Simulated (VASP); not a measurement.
# Li16F15 (a cell with a defect) in VASP: electric field gradients with PBEsol

Aim: the electric field gradients of Li16F15 (a cell with a defect) with PBEsol.

Everything below comes from runs of VASP 6.6.1. Logs are shortened: lines on timing, memory, paths and dates and some standing lists are left out, and cuts for length are marked.

### 1 The cell of the first run

The cell holds a defect, 31 atoms: a = 6.977 Å, b = 6.977 Å, c = 6.977 Å, α = 109.47°, β = 109.47°, γ = 109.47°.

### 2 Electric field gradients, PBEsol, collinear spin

The input, INCAR:

```
PREC = Accurate ; ENCUT = 520
EDIFF = 1E-8 ; ISMEAR = -1
SIGMA = 0.01 ; LREAL = Auto
LASPH = T ; NELM = 150
ALGO = Normal ; ISIF = 2
LWAVE = F ; LCHARG = F
ISPIN = 2 ; MAGMOM = 0 0 0 0 0 0 0 0 0 0 0 0 0 0 0 0 0 0 0 0 0.166667 0.166667 0.166667 0 0 0.166667 0.166667 0 0.166667 0 0
LORBIT = 11 ; NUPDOWN = 1.0
GGA = PS ; LEFG = T
NBANDS = 102
```

The input, KPOINTS:

```
Automatic mesh
0
Gamma
  2 2 2
```

The input, POSCAR:

```
Li16F15
1.0
   -4.0280000000      4.0280000000      4.0280000000
    4.0280000000     -4.0280000000      4.0280000000
    4.0280000000      4.0280000000     -4.0280000000
F Li
15 16
Direct
    0.5000000000      0.7506761558      0.2493238442
    0.5000000000      0.0000000000      0.0000000000
    0.5000000000      0.2493238442      0.7506761558
    0.7506761558      0.5000000000      0.2493238442
    0.7506761558      0.7506761558      0.0013523115
    0.7506761558      0.0013523115      0.7506761558
   -0.0013523115      0.2493238442      0.2493238442
    0.7506761558      0.2493238442      0.5000000000
    0.0000000000      0.5000000000      0.0000000000
    0.0013523115      0.7506761558      0.7506761558
    0.2493238442     -0.0013523115      0.2493238442
    0.0000000000      0.0000000000      0.5000000000
    0.2493238442      0.2493238442     -0.0013523115
    0.2493238442      0.5000000000      0.7506761558
    0.2493238442      0.7506761558      0.5000000000
    0.0000000000      0.2500000000      0.7500000000
    0.0000000000      0.5000000000      0.5000000000
    0.0000000000      0.7500000000      0.2500000000
    0.2500000000      0.0000000000      0.7500000000
    0.0000000000      0.0000000000      0.0000000000
    0.2457310753      0.2457310753      0.5000000000
    0.2457310753      0.5000000000      0.2457310753
    0.5000000000      0.7542689247      0.7542689247
    0.2500000000      0.7500000000      0.0000000000
    0.5000000000      0.0000000000      0.5000000000
    0.5000000000      0.2457310753      0.2457310753
    0.7542689247      0.5000000000      0.7542689247
    0.5000000000      0.5000000000      0.0000000000
    0.7542689247      0.7542689247      0.5000000000
    0.7500000000      0.0000000000      0.2500000000
    0.7500000000      0.2500000000      0.0000000000
```

Potentials or basis: VASP PAW PBE potentials, release 64 (F, Li_sv).

Started as:

```console
> cat potpaw_PBE.64/F/POTCAR potpaw_PBE.64/Li_sv/POTCAR > POTCAR
> mpirun -np 1 vasp_std > vasp.out
```

OUTCAR:

```text
PREC = Accurate
   ENCUT = 520
   EDIFF = 1E-8
   ISMEAR = -1
   LREAL = Auto
   LASPH = T
   NELM = 150
   ISIF = 2
   ISPIN = 2
   LORBIT = 11
   NUPDOWN = 1.0
   GGA = PS

 ion  position               nearest neighbor table
   1  0.500  0.751  0.249-  24 2.01  30 2.01  28 2.01  25 2.01  22 2.02  29 2.02
   2  0.500  0.000  0.000-  23 1.98  26 1.98  24 2.01  19 2.01  30 2.01  31 2.01
   3  0.500  0.249  0.751-  19 2.01  31 2.01  28 2.01  25 2.01  27 2.02  21 2.02
   4  0.751  0.500  0.249-  18 2.01  31 2.01  28 2.01  17 2.01  26 2.02  29 2.02
   5  0.751  0.751  0.001-  18 2.01  30 2.01  20 2.01  28 2.01  23 2.02  27 2.02
   6  0.751  0.001  0.751-  16 2.01  31 2.01  20 2.01  25 2.01  29 2.02  23 2.02
[... 12 lines left out ...]
  19  0.250  0.000  0.750-   3 2.01  15 2.01  13 2.01  10 2.01   2 2.01  12 2.01
  20  0.000  0.000  0.000-   5 2.01   6 2.01   7 2.01  10 2.01  11 2.01  13 2.01
  21  0.246  0.246  0.500-  12 1.98  11 2.02   7 2.02   3 2.02  14 2.02
  22  0.246  0.500  0.246-   9 1.98   7 2.02  13 2.02   1 2.02  15 2.02
  23  0.500  0.754  0.754-   2 1.98   5 2.02   6 2.02  14 2.02  15 2.02
  24  0.250  0.750  0.000-   1 2.01  14 2.01  11 2.01  10 2.01   9 2.01   2 2.01
  25  0.500  0.000  0.500-   1 2.01   3 2.01   8 2.01  15 2.01  11 2.01   6 2.01
  26  0.500  0.246  0.246-   2 1.98  11 2.02  13 2.02   4 2.02   8 2.02
  27  0.754  0.500  0.754-   9 1.98   5 2.02  10 2.02   3 2.02   8 2.02
  28  0.500  0.500  0.000-   1 2.01   3 2.01   4 2.01  14 2.01  13 2.01   5 2.01
  29  0.754  0.754  0.500-  12 1.98  10 2.02   6 2.02   4 2.02   1 2.02
  30  0.750  0.000  0.250-   1 2.01   8 2.01   7 2.01   5 2.01   2 2.01  12 2.01
  31  0.750  0.250  0.000-   3 2.01   4 2.01   6 2.01   7 2.01   2 2.01   9 2.01

  LATTYP: Found a body centered cubic cell.
 ALAT       =     8.0560000000

  Lattice vectors:

 A1 = (  -4.0280000000,   4.0280000000,   4.0280000000)
 A2 = (   4.0280000000,  -4.0280000000,   4.0280000000)
 A3 = (   4.0280000000,   4.0280000000,  -4.0280000000)

Analysis of symmetry for initial positions (statically):
=====================================================================
 Subroutine PRICEL returns:
 Original cell was already a primitive cell.

 Routine SETGRP: Setting up the symmetry group for a
 body centered cubic supercell.

 Subroutine GETGRP returns: Found 48 space group operations
 (whereof 12 operations were pure point group operations)
 out of a pool of 48 trial point group operations.

The static configuration has the point symmetry D_3d.
[... 794 lines left out ...]
      2.01400     -0.00545      4.03345        -0.000000     -0.015078      0.015078
     -2.01400      2.01400      2.01400        -0.000000     -0.000000     -0.000000
      2.01400      4.03345     -0.00545        -0.000000      0.015078     -0.015078
     -0.00545      2.01400      4.03345        -0.015078     -0.000000      0.015078
      0.00545      0.00545      6.04200         0.015078      0.015078     -0.000000
      0.00545      6.04200      0.00545         0.015078     -0.000000      0.015078
[... 23 lines left out ...]
     -2.01400      4.02800      2.01400        -0.000000     -0.000000     -0.000000
     -2.01400      2.01400      4.02800        -0.000000     -0.000000     -0.000000
 -----------------------------------------------------------------------------------
    total drift:                                0.000004     -0.000003     -0.000001

  FREE ENERGIE OF THE ION-ELECTRON SYSTEM (eV)
  ---------------------------------------------------
  free  energy   TOTEN  =      -148.6717869499 eV

  energy  without entropy=     -148.6717869499  energy(sigma->0) =     -148.67178695

 Electric field gradients (V/A^2)
---------------------------------------------------------------------
 ion       V_xx      V_yy      V_zz      V_xy      V_xz      V_yz
---------------------------------------------------------------------
   1      -1.358     0.679     0.679     0.001     0.001    -0.671
   2       0.512    -0.256    -0.256     0.002     0.002     0.002
   3      -1.358     0.679     0.679     0.001     0.001    -0.671
   4       0.679    -1.358     0.679     0.001    -0.671     0.001
   5       0.679     0.679    -1.358     0.674     0.002     0.002
   6       0.679    -1.358     0.679     0.002     0.674     0.002
[... 23 lines left out ...]
  30      -0.042     0.084    -0.042    -0.002    -0.002    -0.002
  31      -0.042    -0.042     0.084    -0.002    -0.002    -0.002
---------------------------------------------------------------------

 Electric field gradients after diagonalization (V/A^2)
 (convention: |V_zz| > |V_xx| > |V_yy|)
----------------------------------------------------------------------
 ion       V_xx      V_yy      V_zz     asymmetry (V_yy - V_xx)/ V_zz
----------------------------------------------------------------------
   1       1.350     0.008    -1.358       0.988
   2      -0.258    -0.254     0.512       0.008
   3       1.350     0.008    -1.358       0.988
   4       1.350     0.008    -1.358       0.988
   5       1.353     0.005    -1.358       0.993
   6       1.353     0.005    -1.358       0.993
[... 23 lines left out ...]
  30      -0.044    -0.040     0.084       0.051
  31      -0.044    -0.040     0.084       0.051
----------------------------------------------------------------------

           NMR quadrupolar parameters

 Cq : quadrupolar parameter    Cq=e*Q*V_zz/h
 eta: asymmetry parameters     (V_yy - V_xx)/ V_zz
 Q  : nuclear electric quadrupole moment in mb (millibarn)
----------------------------------------------------------------------
 ion       Cq(MHz)       eta       Q (mb)
----------------------------------------------------------------------
   1      -0.003       0.988       1.000
   2       0.001       0.008       1.000
   3      -0.003       0.988       1.000
   4      -0.003       0.988       1.000
   5      -0.003       0.993       1.000
   6      -0.003       0.993       1.000
[... 23 lines left out ...]
  30       0.000       0.051       1.000
  31       0.000       0.051       1.000
----------------------------------------------------------------------

 total charge

# of ion       s       p       d       tot
------------------------------------------
    1        1.727   4.392   0.000   6.119
    2        1.727   4.398   0.000   6.124
    3        1.727   4.392   0.000   6.119
    4        1.727   4.392   0.000   6.119
    5        1.727   4.392   0.000   6.119
    6        1.727   4.392   0.000   6.119
[... 23 lines left out ...]
   30        2.017   0.054   0.000   2.071
   31        2.017   0.054   0.000   2.071
--------------------------------------------------
tot         58.190  66.768   0.000 124.959

 magnetization (x)

# of ion       s       p       d       tot
------------------------------------------
    1        0.001   0.005   0.000   0.007
    2        0.000   0.000   0.000   0.000
    3        0.001   0.005   0.000   0.007
    4        0.001   0.005   0.000   0.007
    5        0.001   0.005   0.000   0.007
    6        0.001   0.005   0.000   0.007
[... 23 lines left out ...]
   30        0.000   0.000   0.000   0.001
   31        0.000   0.000   0.000   0.001
--------------------------------------------------
tot          0.053   0.133   0.000   0.186
```

OSZICAR:

```text
N       E                     dE             d eps       ncg     rms          rms(c)
DAV:   1     0.152039458051E+04    0.15204E+04   -0.75834E+04  1224   0.168E+03
DAV:   2     0.455687276933E+01   -0.15158E+04   -0.14393E+04  1320   0.466E+02
DAV:   3    -0.135503412510E+03   -0.14006E+03   -0.13925E+03  1624   0.133E+02
DAV:   4    -0.153058369035E+03   -0.17555E+02   -0.17419E+02  2160   0.363E+01
DAV:   5    -0.154651413374E+03   -0.15930E+01   -0.15923E+01  1744   0.956E+00    0.163E+01
DAV:   6    -0.148435606672E+03    0.62158E+01   -0.23163E+01  1442   0.169E+01    0.578E+00
DAV:   7    -0.148602397604E+03   -0.16679E+00   -0.23434E+00  1960   0.348E+00    0.363E+00
DAV:   8    -0.148627457417E+03   -0.25060E-01   -0.22930E-01  1568   0.216E+00    0.181E+00
DAV:   9    -0.148668792702E+03   -0.41335E-01   -0.54921E-02  1824   0.936E-01    0.359E-01
DAV:  10    -0.148671171233E+03   -0.23785E-02   -0.28266E-02  1744   0.515E-01    0.192E-01
DAV:  11    -0.148671702298E+03   -0.53107E-03   -0.28749E-03  1816   0.154E-01    0.113E-01
DAV:  12    -0.148671776006E+03   -0.73708E-04   -0.29822E-04  1592   0.733E-02    0.288E-02
DAV:  13    -0.148671787466E+03   -0.11459E-04   -0.10234E-04  1768   0.314E-02    0.667E-03
DAV:  14    -0.148671787773E+03   -0.30757E-06   -0.75297E-06  1888   0.832E-03    0.297E-03
DAV:  15    -0.148671787069E+03    0.70451E-06   -0.62993E-07  1536   0.338E-03    0.161E-03
DAV:  16    -0.148671786950E+03    0.11855E-06   -0.42152E-07  1600   0.230E-03    0.520E-04
DAV:  17    -0.148671786950E+03    0.15825E-09   -0.62286E-08  1400   0.784E-04
   1 F= -.14867179E+03 E0= -.14867179E+03  d E =-.137848E-13  mag=     1.0000
```

stdout:

```text
POSCAR found type information on POSCAR F Li
 POSCAR found :  2 types and      31 ions
 scaLAPACK will be used
 -----------------------------------------------------------------------------
|                                                                             |
|                                                                             |
|     You enforced a specific xc type in the INCAR file but a different       |
|     I HOPE YOU KNOW WHAT YOU ARE DOING!                                     |
|                                                                             |
 -----------------------------------------------------------------------------

 LDA part: xc-table for (Slater+PW92), standard interpolation
 POSCAR, INCAR and KPOINTS ok, starting setup
 FFT: planning ... GRIDC
 FFT: planning ... GRID_SOFT
 FFT: planning ... GRID
 WAVECAR not read
 entering main loop
ion   1

ion   2

ion   3

ion   4

ion   5

ion   6

ion   7

ion   8

ion   9

ion  10

ion  11

ion  12

ion  13

ion  14

ion  15

ion  16

ion  17

ion  18

ion  19

ion  20

ion  21

ion  22

ion  23

ion  24

ion  25

ion  26

ion  27

ion  28

ion  29

ion  30

ion  31
```

Run time: 6.8 min. Hardware: 1 thread of Intel Xeon Platinum 8259CL at 2.50GHz (Skylake/Cascade Lake), shared host; peak memory 0.54 GiB.

Results:

- Free energy: -148.6718 eV
- Largest force: 0.039 eV/Å
- Net moment: 1.00 μB per cell
- Largest electric field gradient by atom: F -1.4, +0.5 (each value once); Li +0.1, -0.1 (each value once) V/Å²
- Valence electrons inside the program's atomic spheres: F 6.12; Li 2.07, 2.08 (each value once)

Forces in eV/Å, atoms in the order of the input:
```
F    0.000 -0.015  0.015
F    0.000  0.000  0.000
F    0.000  0.015 -0.015
F   -0.015  0.000  0.015
F    0.015  0.015  0.000
F    0.015  0.000  0.015
F    0.000 -0.015 -0.015
F   -0.015  0.015  0.000
F    0.000  0.000  0.000
F    0.000  0.015  0.015
F   -0.015  0.000 -0.015
F    0.000  0.000  0.000
F   -0.015 -0.015  0.000
F    0.015  0.000 -0.015
F    0.015 -0.015  0.000
Li   0.000  0.000  0.000
Li   0.000  0.000  0.000
Li   0.000  0.000  0.000
Li   0.000  0.000  0.000
Li   0.000  0.000  0.000
Li   0.000  0.000 -0.039
Li   0.000 -0.039  0.000
Li   0.039  0.000  0.000
Li   0.000  0.000  0.000
Li   0.000  0.000  0.000
Li  -0.039  0.000  0.000
Li   0.000  0.039  0.000
Li   0.000  0.000  0.000
Li   0.000  0.000  0.039
Li   0.000  0.000  0.000
Li   0.000  0.000  0.000
```

Electric field gradients, principal values (V/Å²):
```csv
atom,least,middle,greatest (by size)
1 F,0.008,1.350,-1.358
2 F,-0.254,-0.258,0.512
3 F,0.008,1.350,-1.358
4 F,0.008,1.350,-1.358
5 F,0.005,1.353,-1.358
6 F,0.005,1.353,-1.358
7 F,0.005,1.353,-1.358
8 F,0.008,1.350,-1.358
9 F,-0.254,-0.258,0.512
10 F,0.005,1.353,-1.358
11 F,0.005,1.353,-1.358
12 F,-0.254,-0.258,0.512
13 F,0.005,1.353,-1.358
14 F,0.008,1.350,-1.358
15 F,0.008,1.350,-1.358
16 Li,-0.040,-0.044,0.084
17 Li,0.032,0.039,-0.071
18 Li,-0.040,-0.044,0.084
19 Li,-0.040,-0.044,0.084
20 Li,0.038,0.038,-0.075
21 Li,0.065,0.069,-0.134
22 Li,0.065,0.069,-0.134
23 Li,0.065,0.069,-0.134
24 Li,-0.040,-0.044,0.084
25 Li,0.032,0.039,-0.071
26 Li,0.065,0.069,-0.134
27 Li,0.065,0.069,-0.134
28 Li,0.032,0.039,-0.071
29 Li,0.065,0.069,-0.134
30 Li,-0.040,-0.044,0.084
31 Li,-0.040,-0.044,0.084
```

Caveat: the k points lie up to 0.55 Å⁻¹ apart; without QUAD_EFG the Cq values of the log hold for a quadrupole moment of 1 mb, not for the nuclei; the PAW data sets were made with another functional, which shifts forces and pressure a little; the total moment is fixed, so each spin has its own Fermi level and the state may be an excited one.
